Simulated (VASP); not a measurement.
Write the native input for VASP 6.6.1 that does the following.

```yaml
Task: single point
Functional: PBE
Potentials_or_basis: VASP PAW PBE potentials, release 64 (Si)
Cutoff: 500 eV
k_mesh: 14 × 14 × 13
Occupations: fermi-dirac, width 0.3 eV
Spin: no spin polarisation
Dipole_correction: no
Further_INCAR_settings: ALGO = Normal; EDIFF = 1e-06; NBANDS = 8
```

The structure of Si lies in POSCAR:

```
Si
1.0
    2.5270000000      0.0000000000      0.0000000000
   -1.2635000000      2.1884462000      0.0000000000
    0.0000000000      0.0000000000      2.3730000000
Si
1
Direct
    0.0000000000      0.0000000000      0.0000000000
```

This isn't the form of Si at room conditions, which is diamond.

The input as run:

INCAR

```
  PREC = Accurate
  ENCUT = 500
  EDIFF = 1E-6
  ISMEAR = -1
  SIGMA = 0.3
  LREAL = F
  LASPH = T
  NELM = 120
  ALGO = Normal
  ISIF = 2
  LWAVE = F
  LCHARG = T
  GGA = PE
  LELF = T
  LVHAR = T
  NBANDS = 8
  GGA_COMPAT = F
```

KPOINTS

```
Automatic mesh
0
Gamma
  14 14 13
```

Potentials or basis: VASP PAW PBE potentials, release 64 (Si).

Command:

```console
$ cat potpaw_PBE.64/Si/POTCAR > POTCAR
$ mpirun -np 1 vasp_std > vasp.out
```

It gave:

- Pressure: 20.8 GPa
- Band gap on the k mesh: zero (bands 2 and 3 overlap by 11.50 eV)

Caveat: the cell stands under pressure; so wide a smearing shifts energies and pressures.

It took 12 s on 1 thread of Intel Xeon 8259CL (shared host), peak memory 0.12 GiB.
